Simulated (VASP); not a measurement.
A run of VASP 6.6.1 is set up as follows.

Contents of INCAR:

```
SYSTEM = InCo3N
ALGO = Normal
EDIFF = 1E-6
ENCUT = 520
GGA = PS
ISIF = 2
ISMEAR = -1
ISPIN = 2
LASPH = .True.
LCHARG = .False.
LMAXMIX = 4
LORBIT = 11
LREAL = .False.
LWAVE = .False.
MAGMOM = 0 2 -2 2 0
NELM = 100
PREC = Accurate
SIGMA = 0.05
```

KPOINTS

```
k-points
0
Gamma
  5 5 5
  0 0 0
```

Contents of POSCAR:

```
InCo3N
1.0
    3.8271013967      0.0000000000      0.0000000000
    0.0000000000      3.8271013967      0.0000000000
    0.0000000000      0.0000000000      3.8271013967
In Co N
1 3 1
Direct
    0.0000000000      0.0000000000      0.0000000000
    0.0000000000      0.5000000000      0.5000000000
    0.5000000000      0.0000000000      0.5000000000
    0.5000000000      0.5000000000      0.0000000000
    0.5000000000      0.5000000000      0.5000000000
```

Potentials or basis: VASP PAW PBE potentials, release 64 (In_d, Co, N).

Command:

```sh
$ cat potpaw_PBE.64/In_d/POTCAR potpaw_PBE.64/Co/POTCAR potpaw_PBE.64/N/POTCAR > POTCAR
$ mpirun -np 1 vasp_std > vasp.out
```

Predict the pressure.

-7.1 GPa.

Estimate the net moment.

-0.25 μB per cell.

Stress tensor (GPa, compression positive):
```
-7.06  0.00  0.00
 0.00 -7.33  0.00
 0.00  0.00 -7.06
```

Caveat: the PAW data sets were made with another functional, which shifts forces and pressure a little.

The PBEsol single point behind this (5 atoms in its input) took 2.6 min of wall time on one MPI rank of AMD EPYC 9R45 (Zen 5). The host was shared, so the time is rough.
